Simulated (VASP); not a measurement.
# Li2Se: cell size and functional, part 2 of 2

Aim: relax Li2Se at several levels of theory and compare the cells. The starting structure is a measured crystal structure from the Crystallography Open Database. The first relaxation on each setting starts from this cell expanded by 3 % in volume.

VASP 6.6.1.

Results so far: PBEsol 17.49 Å³ an atom; LDA 16.65 Å³ an atom; PBE 18.01 Å³ an atom; PBEsol + D3(BJ) 16.44 Å³ an atom.

**6. Relaxation with r2SCAN**

Level of this step: r2SCAN; plane waves and PAW (Se, Li_sv) (VASP).

r2SCAN adds the kinetic-energy density, costs more than a GGA and is run with LASPH. This run starts from the cell of an earlier relaxation, which isn't shown; the restart sets up the plane waves anew.

File INCAR:

```
SYSTEM = Li2Se
PREC = Accurate
ENCUT = 650
EDIFF = 1E-06
NELM = 100
ISMEAR = 0
SIGMA = 0.03
LREAL = .FALSE.
ALGO = Normal
METAGGA = R2SCAN
LASPH = .TRUE.
NBANDS = 12
LORBIT = 11
LWAVE = .FALSE.
LCHARG = .FALSE.
KPAR = 4
IBRION = 2
NSW = 50
ISIF = 3
EDIFFG = -0.006
```

File POSCAR:

```
Li2Se
1.0
    0.0000000000      2.9859196153      2.9859196153
    2.9859196153      0.0000000000      2.9859196153
    2.9859196153      2.9859196153      0.0000000000
Se Li
1 2
Direct
    0.0000000000      0.0000000000      0.0000000000
    0.7500000000      0.7500000000      0.7500000000
    0.2500000000      0.2500000000      0.2500000000
```

File KPOINTS:

```
Automatic mesh
0
Gamma
6 6 6
0 0 0
```

Potentials, in the order of the species: Se and Li_sv (PBE family, release 64).

The run is started by

```bash
$ mpirun -np 4 vasp_std
```

Output:

```text
[banner, memory and clock lines left out]
running    4 mpi-ranks, on    1 nodes
[...]
[... a notice as in an earlier step ...]

 LDA part: xc-table for (None), standard interpolation
 POSCAR, INCAR and KPOINTS ok, starting setup
[...]
entering main loop
       N       E                     dE             d eps       ncg     rms          rms(c)
DAV:   1     0.404513969987E+02    0.40451E+02   -0.64912E+03   384   0.118E+03
DAV:   2    -0.163639549689E+02   -0.56815E+02   -0.51896E+02   452   0.229E+02
DAV:   3    -0.250041590781E+02   -0.86402E+01   -0.86024E+01   752   0.545E+01
DAV:   4    -0.251574387840E+02   -0.15328E+00   -0.15322E+00   480   0.114E+01
[...]
DAV:  12    -0.234399769257E+02    0.31860E-05   -0.29890E-06   520   0.160E-02    0.981E-03
DAV:  13    -0.234399750033E+02    0.19224E-05   -0.28742E-07   320   0.494E-03    0.147E-03
DAV:  14    -0.234399751067E+02   -0.10334E-06   -0.46205E-08   216   0.177E-03
   1 F= -.23439975E+02 E0= -.23439975E+02  d E =-.234400E+02
[...]
reached required accuracy - stopping structural energy minimisation
```

Wall time 12 s (4 MPI ranks of Intel Xeon 6975P-C (Granite Rapids), shared host); peak memory 0.84 GiB; 44 s of CPU time.

OUTCAR, selected parts (step 6):

```text
  Total       -0.0071085     -0.0071085     -0.0071085     -0.0000000      0.0000000     -0.0000000
  in kB       -0.2139068     -0.2139068     -0.2139068     -0.0000000      0.0000000     -0.0000000
  external PRESSURE =      -0.2139068 kB  Pullay stress =       0.0000000 kB

 POSITION                                       TOTAL-FORCE (eV/Angst)
 -----------------------------------------------------------------------------------
      0.00000      0.00000      0.00000        -0.000000     -0.000000     -0.000000
      4.47888      4.47888      4.47888        -0.000000      0.000000     -0.000000
      1.49296      1.49296      1.49296         0.000000     -0.000000      0.000000
 -----------------------------------------------------------------------------------
    total drift:                                0.000000      0.000000      0.000000

  FREE ENERGIE OF THE ION-ELECTRON SYSTEM (eV)
  ---------------------------------------------------
  free  energy   TOTEN  =       -23.4399751067 eV

  energy  without entropy=      -23.4399751067  energy(sigma->0) =      -23.43997511

[... 2 parts as in an earlier step ...]

[... 2 further parts left out ...]
[key lines of the parts left out:]
E-fermi :   0.9882
```

With r2SCAN the relaxed cell holds 17.748 Å³ an atom, -1.65 % against the measured cell, with a = 5.972 Å. That is +1.46 % from PBEsol.

**7. Relaxation with r2SCAN + rVV10**

rVV10 adds a nonlocal correlation energy for dispersion. This run starts from the cell of an earlier relaxation, which isn't shown; the restart sets up the plane waves anew.

INCAR, as its differences from that of step 6:

```diff
@@ -10,2 +10,6 @@
 METAGGA = R2SCAN
+LUSE_VDW = .TRUE.
+IVDW_NL = 2
+BPARAM = 11.95
+CPARAM = 0.0093
 LASPH = .TRUE.
```

File POSCAR:

```
Li2Se
1.0
    0.0000000000      2.9740201932      2.9740201932
    2.9740201932      0.0000000000      2.9740201932
    2.9740201932      2.9740201932      0.0000000000
Se Li
1 2
Direct
    0.0000000000      0.0000000000      0.0000000000
    0.7500000000      0.7500000000      0.7500000000
    0.2500000000      0.2500000000      0.2500000000
```

KPOINTS is that of step 6.

The run is started by

```bash
$ mpirun -np 4 vasp_std
```

Output:

```text
[banner, memory and clock lines left out]
running    4 mpi-ranks, on    1 nodes
[...]
|                                                                             |
|               ----> ADVICE to this user running VASP <----                  |
|                                                                             |
|     You have switched on vdW-DFT.                                           |
|     This routine was written and supplied by Jiri Klimes. We recommend      |
|     that you carefully read and cite the following publications:            |
|       J. Klimes, D.R. Bowler, A. Michelides                                 |
|          J. Phys.: Cond Matt. 22 022201 (2010)                              |
|       J. Klimes, D.R. Bowler, A. Michelides                                 |
|          Phys. Rev. B. 83, 195131 (2011)                                    |
|     and references therein.                                                 |
|                                                                             |

[...]
DAV:  12    -0.230990461847E+02    0.29844E-05   -0.34564E-06   548   0.169E-02    0.761E-03
Total rVV10 correction in eV:      0.3389683    13.3714799
Total rVV10 correction in eV:      0.3389683    13.3714799
Total rVV10 correction in eV:      0.3389683    13.3714799
Total rVV10 correction in eV:      0.3389683    13.3714799
DAV:  13    -0.230990446877E+02    0.14970E-05   -0.17582E-07   264   0.435E-03    0.144E-03
Total rVV10 correction in eV:      0.3389694    13.3714799
Total rVV10 correction in eV:      0.3389694    13.3714799
Total rVV10 correction in eV:      0.3389694    13.3714799
Total rVV10 correction in eV:      0.3389694    13.3714799
DAV:  14    -0.230990445750E+02    0.11274E-06   -0.17279E-08   216   0.147E-03
Total rVV10 correction in eV:      0.3389707    13.3714799
Total rVV10 correction in eV:      0.3389707    13.3714799
Total rVV10 correction in eV:      0.3389707    13.3714799
Total rVV10 correction in eV:      0.3389707    13.3714799
Total rVV10 correction in eV:      0.3389701    13.3714799
Total rVV10 correction in eV:      0.3389701    13.3714799
Total rVV10 correction in eV:      0.3389701    13.3714799
Total rVV10 correction in eV:      0.3389701    13.3714799
   1 F= -.23099045E+02 E0= -.23099045E+02  d E =-.230990E+02
[...]
reached required accuracy - stopping structural energy minimisation
```

It took 52 s on 4 MPI ranks; peak memory 1.5 GiB; 3.4 min of CPU time.

From OUTCAR (step 7):

```text
  Total       -0.0001696     -0.0001696     -0.0001696      0.0000000      0.0000000      0.0000000
  in kB       -0.0051663     -0.0051663     -0.0051663      0.0000000      0.0000000      0.0000000
  external PRESSURE =      -0.0051663 kB  Pullay stress =       0.0000000 kB

 POSITION                                       TOTAL-FORCE (eV/Angst)
 -----------------------------------------------------------------------------------
      0.00000      0.00000      0.00000         0.000000     -0.000000      0.000000
      4.46103      4.46103      4.46103        -0.000000     -0.000000     -0.000000
      1.48701      1.48701      1.48701         0.000000      0.000000      0.000000
 -----------------------------------------------------------------------------------
    total drift:                                0.000000      0.000000      0.000000

  FREE ENERGIE OF THE ION-ELECTRON SYSTEM (eV)
  ---------------------------------------------------
  free  energy   TOTEN  =       -23.0990445750 eV

  energy  without entropy=      -23.0990445750  energy(sigma->0) =      -23.09904457

[... 2 parts as in an earlier step ...]

[... 2 further parts left out ...]
[key lines of the parts left out:]
E-fermi :   1.0931
```

With r2SCAN + rVV10 the relaxed cell holds 17.536 Å³ an atom, -2.82 % against the measured cell, with a = 5.948 Å. That is +0.25 % from PBEsol.

**8. All runs side by side**

```csv
level,volume (Å³/atom),against the measured cell (%),a (Å),pressure left (GPa),core minutes
PBEsol,17.492,-3.06,5.943,0.01,0.773
LDA,16.647,-7.75,5.8457,0.03,0.613
PBE,18.01,-0.2,6.0011,-0.01,0.773
PBEsol + D3(BJ),16.438,-8.91,5.8211,0.01,0.907
r2SCAN,17.748,-1.65,5.9718,-0.02,2.97
r2SCAN + rVV10,17.536,-2.82,5.948,0.0,14.3
```

Core minutes are wall time times ranks, summed over the relaxations behind a row (those for a bulk modulus apart), on shared hosts.

**9. What came out**

| Quantity | Value |
| --- | --- |
| volume, PBEsol | 17.49 Å³/atom |
| volume, LDA | 16.65 Å³/atom |
| volume, PBE | 18.01 Å³/atom |
| volume, PBEsol + D3(BJ) | 16.44 Å³/atom |
| volume, r2SCAN | 17.75 Å³/atom |
| volume, r2SCAN + rVV10 | 17.54 Å³/atom |

In words: Across 6 levels the volume of Li2Se spans 9.6 %, from 16.44 Å³ an atom (PBEsol + D3(BJ)) to 18.01 Å³ (PBE). Against the measured volume of the starting structure, PBE comes nearest (-0.2 %) and PBEsol + D3(BJ) lies farthest (-8.9 %). The measured cell holds zero-point expansion and, unless it was taken cold, thermal expansion, which the runs lack, so small differences decide nothing. Adding D3(BJ) to PBEsol changes the volume by -6.0 %. Adding rVV10 to r2SCAN changes the volume by -1.2 %. LASPH is on in some of these runs and off in others, which adds a little to the differences. All runs keep the symmetry of the start, so they can't find a distortion of lower symmetry. Further runs on this material are not shown.

[Lines on the potential files, build, host, timing and source positions are cut from VASP's logs without a mark.]

[Logs are printed without paths, hosts, clocks, repeated set-up lines and the standing remarks that a program may print on its own settings, such as how far it seeks lower states.]

[Hosts, paths, dates, database ids (printed as entryN), source tags and the programs' standing remarks are cut or masked in the printed files.]
